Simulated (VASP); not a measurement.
# From VASP inputs to the unnamed code: FeSe$_{2}$ (strained database structure)

INCAR

```
ISIF = 2
EDIFF = 1E-7
PREC = Accurate
LASPH = .TRUE.
NSW = 0
ISMEAR = -1
LWAVE = .FALSE.
ENCUT = 520
SIGMA = 0.02
NBANDS = 29
IBRION = -1
GGA = PE
LCHARG = .FALSE.
NELM = 120
LREAL = .FALSE.
```

KPOINTS

```
KPOINTS created by Atomic Simulation Environment
0
Gamma
6 4 8
0 0 0
```

KPOINTS_OPT

```
special points
10
Reciprocal
0.0000000000 0.0000000000 0.0000000000 1
0.5000000000 0.0000000000 0.0000000000 1
0.5000000000 0.5000000000 0.0000000000 1
0.0000000000 0.5000000000 0.0000000000 1
0.0000000000 0.0000000000 0.5000000000 1
0.5000000000 0.0000000000 0.5000000000 1
0.5000000000 0.5000000000 0.5000000000 1
0.0000000000 0.5000000000 0.5000000000 1
0.0000000000 -0.5000000000 0.3750000000 1
0.3750000000 0.0000000000 0.0000000000 1
```

POSCAR

```
Fe Se
 1.0000000000000000
     4.7825602287000004    0.0000000000000000    0.0000000000000000
     0.0000000000000000    5.8140615599999999    0.0000000000000000
     0.0000000000000000    0.0000000000000000    3.5829412600000001
 Fe  Se
   2   4
Cartesian
 -0.0000000000000000  0.0000000000000000  0.0000000000000000
  2.3912801143500002  2.9070307799999999  1.7914706300000001
  1.0186523604959259  2.1495890062203826  0.0000000000000000
  3.7639078682040750  3.6644725537796177  0.0000000000000000
  3.4099324748459257  0.7574417737796172  1.7914706300000001
  1.3726277538540743  5.0566197862203826  1.7914706300000001
```

VASP ran with the recommended PBE PAW datasets (40 valence electrons in the cell).

Q: Translate these files to an unnamed-code input.

A: 

```yaml
crystal:
  lattice:
    - [4.7825602287, 0.0, 0.0]
    - [0.0, 5.81406156, 0.0]
    - [0.0, 0.0, 3.58294126]
  atoms:
    - { symbol: Fe, position: [0.0, 0.0, 0.0] }
    - { symbol: Fe, position: [0.5, 0.5, 0.5] }
    - { symbol: Se, position: [0.2129931066, 0.3697224366, 0.0] }
    - { symbol: Se, position: [0.7870068934, 0.6302775634, 0.0] }
    - { symbol: Se, position: [0.7129931066, 0.1302775634, 0.5] }
    - { symbol: Se, position: [0.2870068934, 0.8697224366, 0.5] }
kpoints:
  mp_grid: { grid: [6, 4, 8] }
  band_path:
    path:
      - [0.0, 0.0, 0.0]
      - [0.5, 0.0, 0.0]
      - [0.5, 0.5, 0.0]
      - [0.0, 0.5, 0.0]
      - [0.0, 0.0, 0.5]
      - [0.5, 0.0, 0.5]
      - [0.5, 0.5, 0.5]
      - [0.0, 0.5, 0.5]
      - [0.0, -0.5, 0.375]
      - [0.375, 0.0, 0.0]
    npoints: 1
hamiltonian:
  xc: pbe
scf:
  occupations: { method: fermi_dirac, width: 0.02 }
  n_extra_bands: 5
output:
  forces: true
  stress: true
  eigenvalues: true
```

Other inputs would serve too.

```tsv
	VASP	unnamed code
gap between bands v and c	0.31 eV	0.33 eV
least direct gap	0.82 eV	0.83 eV
pressure	0.4 GPa	0.2 GPa
largest force	0.27 eV/Å	0.29 eV/Å
```

Datasets and cutoffs are each program's own. VASP's cell holds 40 valence electrons and the unnamed code's 96. The unnamed code's stress includes a Pulay correction; VASP's doesn't.

Timing: the PBE single point behind this (6 atoms in its input) took 2.5 min (wall time) on one MPI rank of Intel Xeon Platinum 8488C. Launch command: `mpirun -np 1 vasp_std`. The host was shared, so the time is rough.
